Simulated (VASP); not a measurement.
# Ag2WS4 (I-42m) in VASP: single point with PBE

Aim: the single point of Ag2WS4 with PBE.

All numbers are computed with VASP 6.6.1; they aren't measurements. Logs are shortened: lines on timing, memory, paths and dates and some standing lists are left out, and cuts for length are marked.

## Step 1: The cell of the first run

It takes space group I-42m (No. 121, tetragonal). The conventional cell has a = 5.829 Å, b = 5.829 Å, c = 10.854 Å, α = 90.00°, β = 90.00°, γ = 90.00°. Within 3.4 Å of Ag (site symmetry -4) lie 4 S at 2.55 Å. W (site symmetry -42m) has 4 S at 2.22 Å within 2.9 Å. S (site symmetry m) has 1 W at 2.22 Å and 2 Ag at 2.55 Å within 2.9 Å.

The cell was generated, and may not be a known phase.

## Step 2: Single point, PBE

INCAR reads:

```
SYSTEM = Ag2WS4
PREC = Accurate
ENCUT = 500
EDIFF = 1E-6
ISMEAR = 0
SIGMA = 0.15
LREAL = .False.
LASPH = .True.
NELM = 120
ALGO = Normal
ISIF = 2
LWAVE = .False.
LCHARG = .False.
GGA = PE
NBANDS = 39
GGA_COMPAT = .False.
```

KPOINTS reads:

```
regular mesh
0
Gamma
  3 3 3
  0 0 0
```

POSCAR reads:

```
Ag2WS4
1.0
   -2.9147390360      2.9147390360      5.4271119048
    2.9147390360     -2.9147390360      5.4271119048
    2.9147390360      2.9147390360     -5.4271119048
Ag W S
2 1 4
Direct
    0.2500000000      0.7500000000      0.5000000000
    0.7500000000      0.2500000000      0.5000000000
    0.0000000000      0.0000000000      0.0000000000
    0.3374486435      0.8889255563      0.0000000000
    0.8889255563      0.3374486435      0.0000000000
    0.1110744437      0.1110744437      0.4485230872
    0.6625513565      0.6625513565      0.5514769128
```

Potentials or basis: VASP PAW PBE potentials, release 64 (Ag, W_sv, S).

Run with:

```bash
$ cat potpaw_PBE.64/Ag/POTCAR potpaw_PBE.64/W_sv/POTCAR potpaw_PBE.64/S/POTCAR > POTCAR
$ mpirun -np 1 vasp_std > vasp.out
```

OUTCAR:

```text
SYSTEM = Ag2WS4
   PREC = Accurate
   ENCUT = 500
   EDIFF = 1E-6
   ISMEAR = 0
   LREAL = .False.
   LASPH = .True.
   NELM = 120
   ISIF = 2
   GGA = PE

 ion  position               nearest neighbor table
   1  0.250  0.750  0.500-   6 2.55   4 2.55   5 2.55   7 2.55
   2  0.750  0.250  0.500-   6 2.55   5 2.55   4 2.55   7 2.55
   3  0.000  0.000  0.000-   4 2.22   5 2.22   7 2.22   6 2.22
   4  0.337  0.889  0.000-   3 2.22   1 2.55   2 2.55
   5  0.889  0.337  0.000-   3 2.22   2 2.55   1 2.55
   6  0.111  0.111  0.449-   3 2.22   2 2.55   1 2.55
   7  0.663  0.663  0.551-   3 2.22   2 2.55   1 2.55

  LATTYP: Found a body centered tetragonal cell.
 ALAT       =     5.8294780720
 C/A-ratio  =     1.8619546511

  Lattice vectors:

 A1 = (  -2.9147390360,   2.9147390360,   5.4271119048)
 A2 = (   2.9147390360,  -2.9147390360,   5.4271119048)
 A3 = (   2.9147390360,   2.9147390360,  -5.4271119048)

Analysis of symmetry for initial positions (statically):
=====================================================================
 Subroutine PRICEL returns:
 Original cell was already a primitive cell.

 Routine SETGRP: Setting up the symmetry group for a
 body centered tetragonal supercell.

 Subroutine GETGRP returns: Found  8 space group operations
 (whereof  8 operations were pure point group operations)
 out of a pool of 16 trial point group operations.

The static configuration has the point symmetry D_2d.

Analysis of symmetry for dynamics (positions and initial velocities):
=====================================================================
 Subroutine PRICEL returns:
 Original cell was already a primitive cell.

 Routine SETGRP: Setting up the symmetry group for a
 body centered tetragonal supercell.

 Subroutine GETGRP returns: Found  8 space group operations
 (whereof  8 operations were pure point group operations)
 out of a pool of 16 trial point group operations.

The dynamic configuration has the point symmetry D_2d.

 Subroutine INISYM returns: Found  8 space group operations
 (whereof  8 operations are pure point group operations),
 and found     1 'primitive' translations

----------------------------------------------------------------------------------------

                                     Primitive cell

  volume of cell :     184.4285

  direct lattice vectors                    reciprocal lattice vectors
    -2.914739036  2.914739036  5.427111905     0.000000000  0.171541944  0.092130033
     2.914739036 -2.914739036  5.427111905     0.171541944  0.000000000  0.092130033
     2.914739036  2.914739036 -5.427111905     0.171541944  0.171541944  0.000000000

  length of vectors
     6.815053259  6.815053259  6.815053259     0.194716670  0.194716670  0.242596943

  position of ions in fractional coordinates (direct lattice)
     0.250000000  0.750000000  0.500000000
     0.750000000  0.250000000  0.500000000
     0.000000000  0.000000000  0.000000000
     0.337448643  0.888925556  0.000000000
     0.888925556  0.337448643  0.000000000
     0.111074444  0.111074444  0.448523087
     0.662551357  0.662551357  0.551476913

  ion indices of the primitive-cell ions
   primitive index   ion index
                 1           1
                 2           2
                 3           3
                 4           4
                 5           5
                 6           6
                 7           7

----------------------------------------------------------------------------------------

 KPOINTS: regular mesh

Automatic generation of k-mesh.
 Grid dimensions read from file:
 generate k-points for:    3    3    3

 Generating k-lattice:

  Cartesian coordinates                     Fractional coordinates (reciprocal lattice)
     0.000000000  0.057180648  0.030710011     0.333333333  0.000000000  0.000000000
     0.057180648  0.000000000  0.030710011     0.000000000  0.333333333  0.000000000
     0.057180648  0.057180648  0.000000000     0.000000000  0.000000000  0.333333333

  Length of vectors
     0.064905557  0.064905557  0.080865648

  Shift w.r.t. Gamma in fractional coordinates (k-lattice)
     0.000000000  0.000000000  0.000000000

 Subroutine IBZKPT returns following result:
 ===========================================

 Found      6 irreducible k-points:

 Following reciprocal coordinates:
            Coordinates               Weight
  0.000000  0.000000  0.000000      1.000000
  0.333333  0.000000  0.000000      8.000000
  0.333333  0.333333  0.000000      8.000000
 -0.333333  0.333333  0.000000      4.000000
 -0.333333  0.333333  0.333333      4.000000
 -0.333333 -0.333333  0.333333      2.000000
   k-points           NKPTS =      6   k-points in BZ     NKDIM =      6   number of bands    NBANDS=     39
   number of dos      NEDOS =    301   number of ions     NIONS =      7
   total plane-waves  NPLWV = 125000
   dimension x,y,z NGX =    50 NGY =   50 NGZ =   50
   dimension x,y,z NGXF=   100 NGYF=  100 NGZF=  100
   ions per type =               2   1   4
   NGX,Y,Z   is equivalent  to a cutoff of  12.20, 12.20, 12.20 a.u.
   NGXF,Y,Z  is equivalent  to a cutoff of  24.39, 24.39, 24.39 a.u.
 SYSTEM =  Ag2WS4
   PREC   = accura    normal or accurate (medium, high low for compatibility)
   ISTART =      0    job   : 0-new  1-cont  2-samecut
   ICHARG =      2    charge: 1-file 2-atom 10-const
   ISPIN  =      1    spin polarized calculation?
   LNONCOLLINEAR =      F non collinear calculations
   LSORBIT =      F    spin-orbit coupling
   LASPH  =      T    aspherical Exc in radial PAW
   ENCUT  =  500.0 eV  36.75 Ry    6.06 a.u.  12.43 12.43 12.43*2*pi/ulx,y,z
   NELM   =    120;   NELMIN=  2; NELMDL= -5     # of ELM steps
   EDIFF  = 0.1E-05   stopping-criterion for ELM
   LREAL  =      F    real-space projection
   EDIFFG = 0.1E-04   stopping-criterion for IOM
   NSW    =      0    number of steps for IOM
   IBRION =     -1    ionic relax: 0-MD 1-quasi-New 2-CG
   NFREE  =      0    steps in history (QN), initial steepest desc. (CG)
   ISIF   =      2    stress and relaxation
   ISYM   =      2    0-nonsym 1-usesym 2-fastsym
   POTIM  = 0.5000    time-step for ionic-motion
   TEBEG  =    0.0;   TEEND  =   0.0 temperature during run
   PSTRESS=    0.0 pullay stress
   NELECT =      60.0000    total number of electrons
   NUPDOWN=      -1.0000    fix difference up-down
   EMIN   =  10.00;   EMAX   =-10.00  energy-range for DOS
   EFERMI =   0.00;   METHOD = LEGACY
   ISMEAR =     0;   SIGMA  =   0.15  broadening in eV -4-tet -1-fermi 0-gaus
   EFERMI_NEDOS =   21; number of points for ismear=-14 and -15
   IALGO  =     38    algorithm
   IMIX   =      4    mixing-type and parameters
     AMIX     =   0.40;   BMIX     =  1.00
     AMIX_MAG =   1.60;   BMIX_MAG =  1.00
  volume/ion in A,a.u.               =      26.35       177.80
  Fermi-wavevector in a.u.,A,eV,Ry     =   1.125942  2.127721 17.248712  1.267745
  Thomas-Fermi vector in A             =   2.262621
   LORBIT       =      0    0 simple, 1 ext, 2 COOP (PROOUT), +10 PAW based schemes
   GGA     = PE    functional components
   LHFCALC =     F    Hartree Fock is set to
   AEXX    =    0.0000 exact exchange contribution
   IVDW    =     0    specifies the selected vdW correction
   LEPSILON=     F    determine dielectric tensor
   LRPA    =     F    only Hartree local field effects (RPA)
 non-spin polarized calculation
 Gauss-broadening in eV      SIGMA  =   0.15
  energy-cutoff  :      500.00
  volume of cell :      184.43
 maximum number of plane-waves:      4712
 NGX is ok and might be reduce to    50
   NGX = 25   NGY = 25   NGZ = 25

 number of electron      59.9999996 magnetization

 Free energy of the ion-electron system (eV)
  ---------------------------------------------------
  ext. energy  EPLUGINS =         0.00000000
  ---------------------------------------------------
  free energy    TOTEN  =       -36.98667081 eV

  energy without entropy =      -36.98667056  energy(sigma->0) =      -36.98667069

 E-fermi :   2.8035     XC(G=0):  -8.7444

 val. band max:        2.2855311362   @ k =  -0.3333   0.3333   0.3333
 cond. band min:       3.2980573827   @ k =  -0.3333  -0.3333   0.3333
 fundamental gap:      1.0125262465
 Fermi energy:         2.8034619198

 k-point     1 :       0.0000    0.0000    0.0000
  band No.  band energies     occupation
      1     -71.8806      2.00000
      2     -36.1408      2.00000
      3     -36.1408      2.00000
      4     -36.0998      2.00000
      5     -10.2704      2.00000
      6      -9.4173      2.00000
[... 31 lines left out ...]
     38       8.7660      0.00000
     39       9.5801      0.00000

 k-point     2 :       0.3333    0.0000    0.0000
  band No.  band energies     occupation
      1     -71.8806      2.00000
      2     -36.1409      2.00000
      3     -36.1408      2.00000
      4     -36.0998      2.00000
      5     -10.1106      2.00000
      6      -9.5301      2.00000
[... 31 lines left out ...]
     38       8.8311      0.00000
     39       9.0513      0.00000

 k-point     3 :       0.3333    0.3333    0.0000
  band No.  band energies     occupation
      1     -71.8806      2.00000
      2     -36.1409      2.00000
      3     -36.1409      2.00000
      4     -36.0998      2.00000
      5      -9.9744      2.00000
      6      -9.5484      2.00000
[... 31 lines left out ...]
     38       8.6776      0.00000
     39       8.9169      0.00000

 k-point     4 :      -0.3333    0.3333    0.0000
  band No.  band energies     occupation
      1     -71.8806      2.00000
      2     -36.1409      2.00000
      3     -36.1409      2.00000
      4     -36.0998      2.00000
      5     -10.0334      2.00000
      6      -9.5232      2.00000
[... 31 lines left out ...]
     38       8.7050      0.00000
     39       9.2259      0.00000

 k-point     5 :      -0.3333    0.3333    0.3333
  band No.  band energies     occupation
      1     -71.8806      2.00000
      2     -36.1409      2.00000
      3     -36.1408      2.00000
      4     -36.0998      2.00000
      5      -9.9998      2.00000
      6      -9.5881      2.00000
[... 31 lines left out ...]
     38       8.7849      0.00000
     39       9.0966      0.00000

 k-point     6 :      -0.3333   -0.3333    0.3333
  band No.  band energies     occupation
      1     -71.8806      2.00000
      2     -36.1408      2.00000
      3     -36.1408      2.00000
      4     -36.0998      2.00000
      5     -10.1142      2.00000
      6      -9.5581      2.00000
[... 31 lines left out ...]
     38       8.7281      0.00000
     39       8.7281      0.00000

------------------------ aborting loop because EDIFF is reached ----------------------------------------

  FORCE on cell =-STRESS in cart. coord.  units (eV):
  Direction    XX          YY          ZZ          XY          YZ          ZX
  --------------------------------------------------------------------------------------
  -------------------------------------------------------------------------------------
  Total        0.1247898      0.1247898     -0.5456936      0.0000000      0.0000000      0.0000000
  in kB        1.0840804      1.0840804     -4.7405784      0.0000000      0.0000000      0.0000000
  external PRESSURE =      -0.8574725 kB  Pullay stress =       0.0000000 kB

 VOLUME and BASIS-vectors are now :
 -----------------------------------------------------------------------------
  energy-cutoff  :      500.00
  volume of cell :      184.43
      direct lattice vectors                 reciprocal lattice vectors
    -2.914739036  2.914739036  5.427111905     0.000000000  0.171541944  0.092130033
     2.914739036 -2.914739036  5.427111905     0.171541944  0.000000000  0.092130033
     2.914739036  2.914739036 -5.427111905     0.171541944  0.171541944  0.000000000

 POSITION                                       TOTAL-FORCE (eV/Angst)
 -----------------------------------------------------------------------------------
      2.91474      0.00000      2.71356        -0.000000      0.000000      0.000000
      0.00000      2.91474      2.71356        -0.000000      0.000000     -0.000000
      0.00000      0.00000      0.00000        -0.000000      0.000000      0.000000
      1.60741     -1.60741      6.65567         0.005294     -0.005294      0.007349
     -1.60741      1.60741      6.65567        -0.005294      0.005294      0.007349
      1.30733      1.30733     -1.22856        -0.005294     -0.005294     -0.007349
      1.60741      1.60741      4.19855         0.005294      0.005294     -0.007349
 -----------------------------------------------------------------------------------
    total drift:                               -0.000000     -0.000000     -0.000000

  FREE ENERGIE OF THE ION-ELECTRON SYSTEM (eV)
  ---------------------------------------------------
  free  energy   TOTEN  =       -36.9866708081 eV

  energy  without entropy=      -36.9866705622  energy(sigma->0) =      -36.98667069
```

It took 58 s on 1 thread of Intel Xeon 8481C, shared host; peak memory 0.35 GiB.

Results:

```
Free energy            : -36.9867 eV
Pressure               : -0.1 GPa
Largest force          : 0.010 eV/Å
Band gap on the k mesh : 1.01 eV (least direct gap 1.18 eV)
```

Forces in eV/Å, atoms in the order of the input:
```
Ag   0.000  0.000  0.000
Ag   0.000  0.000  0.000
W    0.000  0.000  0.000
S    0.005 -0.005  0.007
S   -0.005  0.005  0.007
S   -0.005 -0.005 -0.007
S    0.005  0.005 -0.007
```

Caveat: spin-orbit coupling is left out, which moves the levels of the heavy elements.
